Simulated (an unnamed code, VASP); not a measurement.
# Cross-check of As31C (C_As) between VASP and the unnamed code

Aim: how closely do two programs agree when they are given the same cell, functional and k mesh? The structure shown is the end of the unnamed-code relaxation below.

Program: the unnamed code. Level of theory: plane waves, with VASP 6.6.1 beside it; PBE. Results are calculated unless marked as measured.

## (1) Starting point

The cell holds 32 atoms: 31 As and 1 C. Its edges and angles: a = 14.422 Å, b = 14.422 Å, c = 13.000 Å, α = 90.0°, β = 90.0°, γ = 120.0°. It derives from As (As monolayer (from R-3m)), repeated 4×4×1. Vacuum lies along c. Nearest the centre at fractional (0.583, 0.417, 0.553): C32 at 0.93 Å, As20 at 2.35 Å, As19 at 2.35 Å, As28 at 2.35 Å, As18 at 3.57 Å, As27 at 3.57 Å, As10 at 3.57 Å, As29 at 3.57 Å. The cell carries charge +1.

## (2) the unnamed code: relaxation, PBE

The unnamed code runs on its default PAW (the set named soft_2) files.

This run makes the geometry at which the two programs are then compared.

input.yaml

```yaml
crystal:
  lattice:
    - [14.42192803, 0.0, 0.0]
    - [-7.21096401, 12.48975604, 0.0]
    - [0.0, 0.0, 13.0]
  atoms:
    - { symbol: As, position: [0.0, 0.0, 0.44651288] }
    - { symbol: As, position: [0.08333333, 0.16666667, 0.55348712] }
    - { symbol: As, position: [0.0, 0.25, 0.44651288] }
    - { symbol: As, position: [0.08333333, 0.41666667, 0.55348712] }
    - { symbol: As, position: [0.0, 0.5, 0.44651288] }
    - { symbol: As, position: [0.08333333, 0.66666667, 0.55348712] }
    - { symbol: As, position: [0.0, 0.75, 0.44651288] }
    - { symbol: As, position: [0.08333333, 0.91666667, 0.55348712] }
    - { symbol: As, position: [0.25, 0.0, 0.44651288] }
    - { symbol: As, position: [0.33371165, 0.17027651, 0.55100087] }
    - { symbol: As, position: [0.24477994, 0.24740113, 0.44588211] }
    - { symbol: As, position: [0.33369539, 0.41341759, 0.55104905] }
    - { symbol: As, position: [0.25, 0.5, 0.44651288] }
    - { symbol: As, position: [0.33333333, 0.66666667, 0.55348712] }
    - { symbol: As, position: [0.25, 0.75, 0.44651288] }
    - { symbol: As, position: [0.33333333, 0.91666667, 0.55348712] }
    - { symbol: As, position: [0.5, 0.0, 0.44651288] }
    - { symbol: As, position: [0.58658192, 0.17034359, 0.55112011] }
    - { symbol: As, position: [0.50649938, 0.26298145, 0.44740566] }
    - { symbol: C, position: [0.58329536, 0.41666686, 0.48165657] }
    - { symbol: As, position: [0.50649944, 0.49354274, 0.44750386] }
    - { symbol: As, position: [0.58658057, 0.66629184, 0.55113392] }
    - { symbol: As, position: [0.5, 0.75, 0.44651288] }
    - { symbol: As, position: [0.58333333, 0.91666667, 0.55348712] }
    - { symbol: As, position: [0.75, 0.0, 0.44651288] }
    - { symbol: As, position: [0.83333333, 0.16666667, 0.55348712] }
    - { symbol: As, position: [0.75261107, 0.24740308, 0.44597382] }
    - { symbol: As, position: [0.82966912, 0.41344115, 0.55109762] }
    - { symbol: As, position: [0.73698762, 0.49350367, 0.44746159] }
    - { symbol: As, position: [0.82971802, 0.66626133, 0.55106014] }
    - { symbol: As, position: [0.7525924, 0.75520122, 0.44596782] }
    - { symbol: As, position: [0.83333333, 0.91666667, 0.55348712] }
total_charge: 1
basis:
  ecutwfc: 420
  xc_grid: 2
hamiltonian:
  xc: pbe
kpoints:
  mp_grid: { grid: [2, 2, 1] }
scf:
  occupations: { method: fermi_dirac, width: 0.01 }
  max_iter: 100
output:
  forces: true
relax:
  f_tol: 0.05
  max_steps: 12
  escape_saddle: false
```

Run with:

```
dft run input.yaml --threads 4 --pin off --max-ram 15073MiB --backend cpu --events-out ev --progress --plain --runs-dir out
```

Numbers of over 12 decimals in the logs are rounded to 6 here.

The program printed:

```text
The last accepted step is kept in <dir> (removed where the run ends without a failure and the disk answers)
Engine: dft, aarch64-unknown-linux-gnu
Pseudopotentials: kind: paw
Pseudopotential: As, paw, valence charge 15, recommended cutoff 420 eV (normal), As.paw
Pseudopotential: C, paw, valence charge 4, recommended cutoff 420 eV (normal), C.paw
Functional definition: PBE
  parameter kappa = 0.804
  parameter beta = 0.066725
  exchange = pbe_x(kappa = kappa, mu = beta*pi^2/3)
  correlation = pbe_c(beta = beta)
Crystal: 32 atoms, lattice volume = 2341.643 Å³
Basis set: ecut = 420 eV, 45727 PW (Γ), exchange–correlation on 200×200×180 points (8 copies of the dense FFT grid, shifted against one another)
Bands: 281, of which v1, the nominal top of the filled ones, is band 234 counted from 1 (233 counted from 0)
Symmetry: 1 space group operations
Space group: P1 (ITA 1), of the structure as read, at distance tolerance 1.3e-4 Å
k-points: 4
Non-local potential: As, projectors of the file, l = 0: 2, l = 1: 2, l = 2: 3, l = 3: 1
Non-local potential: C, projectors of the file, l = 0: 2, l = 1: 2, l = 2: 1
PAW form: soft (Blöchl's): semilocal exchange-correlation on the pseudo side does not see the compensation charge
PAW one-centre angular grid: As, 590 points (default); XC on 64 Gauss nodes
PAW one-centre angular grid: C, 110 points (default); XC on 64 Gauss nodes
Initial density: superposition of atomic densities (neutral atoms scaled as one to the charged cell's electrons: chi_scale 0, normalization atom), corrected by the library's trained network
Initial wavefunctions: pseudopotential atomic-orbital guess
Functional: x = pbe(κ = 0.804, μ = 0.219515), c = pbe(β = 0.066725)
SCF iter   1: F=—  HF=-150787.633908 eV  |F-HF|=—  |Δ(HF+E_count)|=         —  Δρ=5.06e-3  dr2=1.62e0  ethr=1.77e-3  ⟨swp⟩=6.2  Hψ=4152  notcnv=0  defer=3
preconditioner: auto → Resta (q_TF=auto, 2.086 Å⁻¹)  ε∞=2.2  [insulator: Δε(μ)=0.886 eV  Ē_g=8.771 eV  σ=0.010 eV  W_gap=1.00  n_scr=368 (ndim 8)  ℏωp=9.6 eV  f_vac=0.629  D(μ)=0.00/eV (n_scr^D=0)  ε∞_Penn≈2.2  vacuum switching on, ρ_ref=5.6e-3 e/Å³]
SCF iter   2: F=—  HF=-150787.405329 eV  |F-HF|=—  |Δ(HF+E_count)|=   2.29e-1  Δρ=3.89e-3  dr2=1.07e0  ethr=3.45e-4  ⟨swp⟩=3.0  Hψ=1650  notcnv=0  defer=169
SCF iter   3: F=—  HF=-150787.260184 eV  |F-HF|=—  |Δ(HF+E_count)|=   1.45e-1  Δρ=1.71e-3  dr2=1.10e-1  ethr=2.29e-4  ⟨swp⟩=4.0  Hψ=1315  notcnv=0  defer=169
SCF iter   4: F=—  HF=-150787.232016 eV  |F-HF|=—  |Δ(HF+E_count)|=   2.82e-2  Δρ=5.32e-4  dr2=1.01e-2  ethr=2.35e-5  ⟨swp⟩=3.0  Hψ=1650  notcnv=0  defer=169
SCF iter   5: F=—  HF=-150787.230091 eV  |F-HF|=—  |Δ(HF+E_count)|=   1.92e-3  Δρ=1.97e-4  dr2=1.14e-3  ethr=2.15e-6  ⟨swp⟩=2.0  Hψ=1290  notcnv=0  defer=169
SCF iter   6: F=—  HF=-150787.230152 eV  |F-HF|=—  |Δ(HF+E_count)|=   6.07e-5  Δρ=7.02e-5  dr2=2.72e-4  ethr=2.43e-7  ⟨swp⟩=2.0  Hψ=1193  notcnv=0  defer=169
SCF iter   7: F=—  HF=-150787.230178 eV  |F-HF|=—  |Δ(HF+E_count)|=   2.58e-5  Δρ=3.13e-5  dr2=7.36e-5  ethr=5.82e-8  ⟨swp⟩=2.0  Hψ=1154  notcnv=0  defer=169
SCF iter   8: F=-150787.230179 eV  HF=-150787.230176 eV  |F-HF|=2.46e-6  |Δ(HF+E_count)|=   1.55e-6  Δρ=1.39e-5  dr2=6.34e-6  ethr=1.34e-8  ⟨swp⟩=4.0  Hψ=3144  notcnv=0
SCF 1 converged in 8 iterations: F = -150787.230179 eV  dr2 = 6.34e-6
  greatest PAW one-centre occupation: 0.999 electrons in one spin orbital (limit 2), on the As atom at site 21 (counted from 0), in its partial waves of l = 2
relax step   1: F+E_penalty+E_count = -150787.23017870 eV  Δ(F+E_penalty+E_count) = +0.000e0 eV  max|allowed force component| = 3.481e-1 eV/Å  Δτ_max = 0.0000 Å  (8 SCF iters, dr2 threshold 6.25e-5 eV, accepted)
[...]
relax step   2: F+E_penalty+E_count = -150787.27282153 eV  Δ(F+E_penalty+E_count) = -4.264e-2 eV  max|allowed force component| = 1.760e-1 eV/Å  Δτ_max = 0.0634 Å  (7 SCF iters, dr2 threshold 7.57e-6 eV, accepted)
[...]
relax step   3: F+E_penalty+E_count = -150787.29087818 eV  Δ(F+E_penalty+E_count) = -1.806e-2 eV  max|allowed force component| = 2.881e-2 eV/Å  Δτ_max = 0.0270 Å  (8 SCF iters, accepted)
SCF converged after 8 iterations
Free energy (F): -150787.290878 eV
Harris-Foulkes:  -150787.290878 eV  (|F-HF|=2.27e-8)
Internal energy: -150787.290878 eV  (E = F + TS)
E sigma→0 (E₀):  -150787.290878 eV
Fermi energy:    -1.183784 eV
--- Per-component energies (eV) ---
  E_band       = -12357.516568
  E_kinetic    = 3233.030283
  E_local      = -198465.052816  (includes V_loc(G=0)·N_el)
  E_nonlocal   = -20765.219378
  E_hartree    = 99451.878578
  E_xc         = -2479.337946
  E_vxc        = -2480.072361  (∫ρ·V_xc dr)
  E_paw        = -56971.023013  (= ΣΔE_a)
  E_vpaw       = 7216.029299  (= ΣTr[D̂ρ^β])
  E_aug_tail   = 0.000226  (compensation charges beyond the density's cutoff)
  E_ewald      = 25208.433187
  E_smearing   = -0.000000  (= −TS)
  E_closure    = 0.000000  (closes the sum)
  E_deformation_potential = 4.522395  (in the stress; not in F)
  Σ components = -150787.290878   (vs F -150787.290878, Δ=0.00e0)
--- Forces (eV/Å), atoms counted from 1 ---
  atom   1  As    -0.00072906     0.00034618     0.00413749
  atom   2  As     0.01434975     0.00822805    -0.01090512
  atom   3  As    -0.00025179    -0.00115251     0.00410474
  atom   4  As    -0.00048437    -0.02317237     0.01134407
  atom   5  As     0.00822772     0.00300301    -0.00488688
  atom   6  As    -0.01559099    -0.00876073    -0.00066327
  atom   7  As     0.00678917     0.00629294    -0.00495006
  atom   8  As    -0.01994003     0.01146258     0.01160562
  atom   9  As    -0.00230550    -0.00905835    -0.00498827
  atom  10  As    -0.01445606     0.01564419    -0.00445540
  atom  11  As    -0.00338770    -0.00260304     0.01732492
  atom  12  As     0.00626624    -0.02026259    -0.00438412
  atom  13  As    -0.00870088     0.00210874    -0.00461812
  atom  14  As     0.01516939    -0.00875898    -0.00062138
  atom  15  As    -0.00029991     0.00043335    -0.00266719
  atom  16  As    -0.00020640     0.01817502    -0.00053497
  atom  17  As     0.00188995    -0.00860294    -0.00482553
  atom  18  As     0.01468882     0.01549414    -0.00482341
  atom  19  As     0.00095059     0.02881034     0.00207904
  atom  20  C      0.00080294    -0.00070400    -0.01026867
  atom  21  As     0.02427549    -0.01384643     0.00138973
  atom  22  As     0.02073370     0.00462785    -0.00461123
  atom  23  As    -0.00610476     0.00654988    -0.00449698
  atom  24  As     0.01964455     0.01184064     0.01123829
  atom  25  As     0.00095058     0.00076008     0.00408861
  atom  26  As    -0.01445021     0.00834971    -0.01106795
  atom  27  As     0.00337085    -0.00194884     0.01765622
  atom  28  As    -0.00620462    -0.02100514    -0.00481569
  atom  29  As    -0.02443125    -0.01480101     0.00190653
  atom  30  As    -0.02112932     0.00478672    -0.00464975
  atom  31  As     0.00051529     0.00422556     0.01724806
  atom  32  As     0.00005467    -0.01646718    -0.01091287
  max |Σ_I F_I| component: 2.35e-5 eV/Å
--- Relaxed structure (3 steps of the walk, 3 accepted, 0 SCFs on fresh bases) ---
  F+E_penalty+E_count = -150787.29087818 eV   max|allowed force component| = 2.881e-2 eV/Å
  atoms:
    - { symbol: As, position: [-0.000601711, 0.000596602, 0.447100] }
    - { symbol: As, position: [0.081895, 0.165946, 0.556067] }
    - { symbol: As, position: [-0.000597418, 0.248816, 0.447122] }
    - { symbol: As, position: [0.083333, 0.416640, 0.552209] }
    - { symbol: As, position: [-0.0011337, 0.501355, 0.445264] }
    - { symbol: As, position: [0.082682, 0.666338, 0.554654] }
    - { symbol: As, position: [-0.00114356, 0.747488, 0.445248] }
    - { symbol: As, position: [0.083322, 0.916685, 0.552173] }
    - { symbol: As, position: [0.252514, 0.00113876, 0.445240] }
    - { symbol: As, position: [0.333824, 0.171317, 0.550982] }
    - { symbol: As, position: [0.244923, 0.247475, 0.444018] }
    - { symbol: As, position: [0.333816, 0.412515, 0.550999] }
    - { symbol: As, position: [0.252508, 0.501379, 0.445253] }
    - { symbol: As, position: [0.333656, 0.666338, 0.554672] }
    - { symbol: As, position: [0.249999, 0.749985, 0.447510] }
    - { symbol: As, position: [0.333653, 0.917307, 0.554651] }
    - { symbol: As, position: [0.498639, 0.00113184, 0.445267] }
    - { symbol: As, position: [0.587462, 0.171323, 0.550998] }
    - { symbol: As, position: [0.506512, 0.263062, 0.448493] }
    - { symbol: C, position: [0.583324, 0.416677, 0.481956] }
    - { symbol: As, position: [0.506522, 0.493481, 0.448541] }
    - { symbol: As, position: [0.587474, 0.666177, 0.551018] }
    - { symbol: As, position: [0.498622, 0.747494, 0.445262] }
    - { symbol: As, position: [0.583360, 0.916672, 0.552215] }
    - { symbol: As, position: [0.751184, 0.000594517, 0.447129] }
    - { symbol: As, position: [0.834049, 0.165952, 0.556089] }
    - { symbol: As, position: [0.752530, 0.247472, 0.444049] }
    - { symbol: As, position: [0.828684, 0.412538, 0.551004] }
    - { symbol: As, position: [0.736940, 0.493487, 0.448509] }
    - { symbol: As, position: [0.828689, 0.666171, 0.551004] }
    - { symbol: As, position: [0.752523, 0.755071, 0.444049] }
    - { symbol: As, position: [0.834058, 0.918111, 0.556081] }
```

Elapsed: 1.8 min, on 4 threads of Arm Neoverse V2, shared host; peak memory 10 GiB.

The column dr2 measures how far the density is from self-consistency, as an energy; F and HF (Harris–Foulkes) agree once it is small.

## (3) VASP: single point, PBE

The same cell, functional, mesh and smearing now go to VASP, with its own data sets.

Lines of VASP's logs that name or quote its potential files are left out.

INCAR

```
SYSTEM = As31C
PREC = Accurate
ENCUT = 520
EDIFF = 1E-06
NELM = 120
ISMEAR = -1
SIGMA = 0.01
LREAL = Auto
ALGO = Normal
GGA = PE
NELECT = 158
NBANDS = 104
LORBIT = 11
LWAVE = .FALSE.
LCHARG = .FALSE.
ISIF = 2
LASPH = .TRUE.
GGA_COMPAT = .FALSE.
EFERMI = MIDGAP
KPAR = 4
```

POSCAR

```
As31C
1.0
   14.4219280300      0.0000000000      0.0000000000
   -7.2109640100     12.4897560400      0.0000000000
    0.0000000000      0.0000000000     13.0000000000
As C
31 1
Direct
    0.9994016021      0.0005999161      0.4470998327
    0.0818930688      0.1659447175      0.5560737900
    0.9994047916      0.2488166350      0.4471256104
    0.0833312772      0.4166405698      0.5522119206
    0.9988679878      0.5013590128      0.4452654983
    0.0826882992      0.6663430348      0.5546529510
    0.9988596026      0.7474878692      0.4452440416
    0.0833192610      0.9166822572      0.5521726527
    0.2525136490      0.0011419156      0.4452440416
    0.3338272736      0.1713147214      0.5509927844
    0.2449267571      0.2474765387      0.4440330624
    0.3338204391      0.4125212806      0.5510082820
    0.2525076225      0.5013792380      0.4452579138
    0.3336600902      0.6663414280      0.5546716574
    0.2500079064      0.7499936117      0.4475102656
    0.3336584834      0.9173132190      0.5546529510
    0.4986425054      0.0011335304      0.4452654983
    0.5874626478      0.1713200934      0.5510012814
    0.5065130538      0.2630617268      0.4485012506
    0.5065213298      0.4934801884      0.4485414493
    0.5874802376      0.6661810791      0.5510082820
    0.4986222802      0.7474938957      0.4452579138
    0.5833609484      0.9166702410      0.5522119206
    0.7511848832      0.0005967266      0.4471256104
    0.8340492907      0.1659522275      0.5560885977
    0.7525297924      0.2474717258      0.4440492890
    0.8286814248      0.4125388704      0.5510012814
    0.7369397914      0.4934884644      0.4485012506
    0.8286867968      0.6661742446      0.5509927844
    0.7525249795      0.7550747611      0.4440330624
    0.8340568006      0.9181084494      0.5560737900
    0.5833242469      0.4166772713      0.4819555028
```

KPOINTS

```
Automatic mesh
0
Gamma
2 2 1
0 0 0
```

Potentials, in the order of the species: As and C (PBE family, release 64).

Run with:

```
mpirun -np 4 vasp_std
```

The program printed:

```text
[banner, memory and clock lines left out]
running    4 mpi-ranks, on    1 nodes
[...]
LDA part: xc-table for (Slater+PW92), standard interpolation
 POSCAR, INCAR and KPOINTS ok, starting setup
[...]
entering main loop
       N       E                     dE             d eps       ncg     rms          rms(c)
DAV:   1     0.105900248250E+04    0.10590E+04   -0.48332E+04   624   0.109E+03
DAV:   2     0.248047780368E+02   -0.10342E+04   -0.10010E+04   912   0.190E+02
DAV:   3    -0.143492337953E+03   -0.16830E+03   -0.16690E+03   784   0.803E+01
DAV:   4    -0.149923717939E+03   -0.64314E+01   -0.63936E+01   832   0.183E+01
DAV:   5    -0.150149149917E+03   -0.22543E+00   -0.22521E+00   952   0.297E+00BRMIX: very serious problems
 the old and the new charge density differ
 old charge density:   159.00000 new  158.00000
BRMIX: very serious problems
 the old and the new charge density differ
 old charge density:   159.00000 new  158.00000
BRMIX: very serious problems
 the old and the new charge density differ
 old charge density:   159.00000 new  158.00000
BRMIX: very serious problems
 the old and the new charge density differ
 old charge density:   159.00000 new  158.00000
    0.140E+01
DAV:   6    -0.148834353511E+03    0.13148E+01   -0.55682E+00   944   0.567E+00    0.812E+00
DAV:   7    -0.148583342137E+03    0.25101E+00   -0.18247E+00   760   0.359E+00    0.405E+00
DAV:   8    -0.148581981148E+03    0.13610E-02   -0.64551E-01   872   0.168E+00    0.965E-01
DAV:   9    -0.148549159230E+03    0.32822E-01   -0.10942E-01   928   0.901E-01    0.368E-01
[...]
DAV:  20    -0.148550058744E+03   -0.89898E-05   -0.64736E-07   464   0.145E-03    0.438E-04
DAV:  21    -0.148550059968E+03   -0.12240E-05   -0.11720E-07   448   0.782E-04    0.236E-04
DAV:  22    -0.148550060041E+03   -0.73697E-07   -0.53891E-08   424   0.427E-04
   1 F= -.14855006E+03 E0= -.14855006E+03  d E =-.234438E-12
```

OUTCAR, selected parts (step 3):

```text
  Total       -6.5198585     -6.5192727     -1.5731469      0.0005073      0.0009667     -0.0016738
  in kB       -4.4609579     -4.4605571     -1.0763642      0.0003471      0.0006614     -0.0011453
  external PRESSURE =      -3.3326264 kB  Pullay stress =       0.0000000 kB

 POSITION                                       TOTAL-FORCE (eV/Angst)
 -----------------------------------------------------------------------------------
     14.40897      0.00749      5.81230        -0.004539      0.002621     -0.094405
     -0.01557      2.07261      7.22896         0.014893      0.008621      0.079095
     12.61914      3.10766      5.81263        -0.000133     -0.004876     -0.093639
     -1.80258      5.20374      7.17875        -0.000788     -0.018809      0.106414
     10.79032      6.26185      5.78845         0.014167     -0.002644     -0.092099
     -3.61245      8.32246      7.21049        -0.014087     -0.007796      0.089168
      9.01537      9.33594      5.78817         0.005638      0.013680     -0.092882
     -5.40854     11.44914      7.17824        -0.016223      0.009366      0.107804
      3.63350      0.01426      5.78817        -0.009028     -0.011722     -0.092882
      3.57909      2.13968      7.16291        -0.001097      0.016291      0.074132
      1.74777      3.09092      5.77243        -0.002362     -0.002327     -0.069838
      1.83966      5.15229      7.16311         0.013628     -0.008837      0.074609
      0.02622      6.26210      5.78835        -0.015198     -0.002870     -0.091833
      0.00706      8.32244      7.21073         0.013313     -0.007686      0.088681
[...]
-----------------------------------------------------------------------------------
    total drift:                               -0.034121     -0.060965     -0.054322

  FREE ENERGIE OF THE ION-ELECTRON SYSTEM (eV)
  ---------------------------------------------------
  free  energy   TOTEN  =      -148.5500600414 eV

  energy  without entropy=     -148.5500600414  energy(sigma->0) =     -148.55006004

[... 3 further parts left out ...]
[key lines of the parts left out:]
E-fermi :  -2.7151
```

## (4) Comparison

Known differences besides the potentials themselves: the cutoff is 420 eV in the unnamed code and 520 eV in VASP (PREC = Accurate, projectors in real space). Total energies have different zeros and are not compared.

The two programs side by side:

| quantity | unnamed code | VASP | difference |
| --- | --- | --- | --- |
| gap on the k mesh (eV) | 0.550 | 0.565 | -0.015 |

Forces on 9 of the 32 atoms, those with the largest forces and the largest differences (eV/Å; atoms numbered as in POSCAR):

| atom | unnamed code x, y, z | VASP x, y, z |
| --- | --- | --- |
| As1 | -0.001, 0.000, 0.004 | -0.005, 0.003, -0.094 |
| As3 | 0.000, -0.001, 0.004 | 0.000, -0.005, -0.094 |
| As4 | 0.000, -0.023, 0.011 | -0.001, -0.019, 0.106 |
| As7 | 0.007, 0.006, -0.005 | 0.006, 0.014, -0.093 |
| As8 | -0.020, 0.011, 0.012 | -0.016, 0.009, 0.108 |
| As9 | -0.002, -0.009, -0.005 | -0.009, -0.012, -0.093 |
| As15 | 0.000, 0.000, -0.003 | -0.001, 0.000, -0.100 |
| As23 | 0.020, 0.012, 0.011 | 0.016, 0.010, 0.106 |
| As24 | 0.001, 0.001, 0.004 | 0.004, 0.003, -0.094 |

The forces differ by 50 meV/Å r.m.s., where the r.m.s. force is 0.011 eV/Å in the unnamed code and 0.049 eV/Å in VASP: the atoms lie near their places of rest in the unnamed code, so a percentage would say little (all taken over all components). A gap on the mesh is an upper bound, since the band edges may lie between its points. The cell carries a charge of +1 e against a uniform background, so its pressure also hangs on how the neutralising background is counted, and in a defect's cell a gap may be the spacing between its levels.

## (5) Summary of results

- r.m.s. force difference (single point, PBE): 50 meV/Å

What this shows: The r.m.s. force difference is 50 meV/Å (single point, PBE), beyond the 12 meV/Å picked in this series as the mark of a large difference. The data sets hold unlike numbers of valence electrons (468 in the unnamed code and 158 in VASP), so part of the differences may come from the potentials. What causes the difference of the single point, PBE pair stays open here. Such differences can come from data sets, numerical settings and the points named under the comparisons, not from the functional's error against experiment.

[Lines on the potential files, build, host, timing and source positions are cut from VASP's logs without a mark.]

[Logs are printed without paths, hosts, clocks, repeated set-up lines and the standing remarks that a program may print on its own settings, such as how far it seeks lower states.]

[Hosts, paths, dates, database ids (printed as entryN), source tags and the programs' standing remarks are cut or masked in the printed files.]

[VASP runs that did not converge can be left out without a line of their own.]
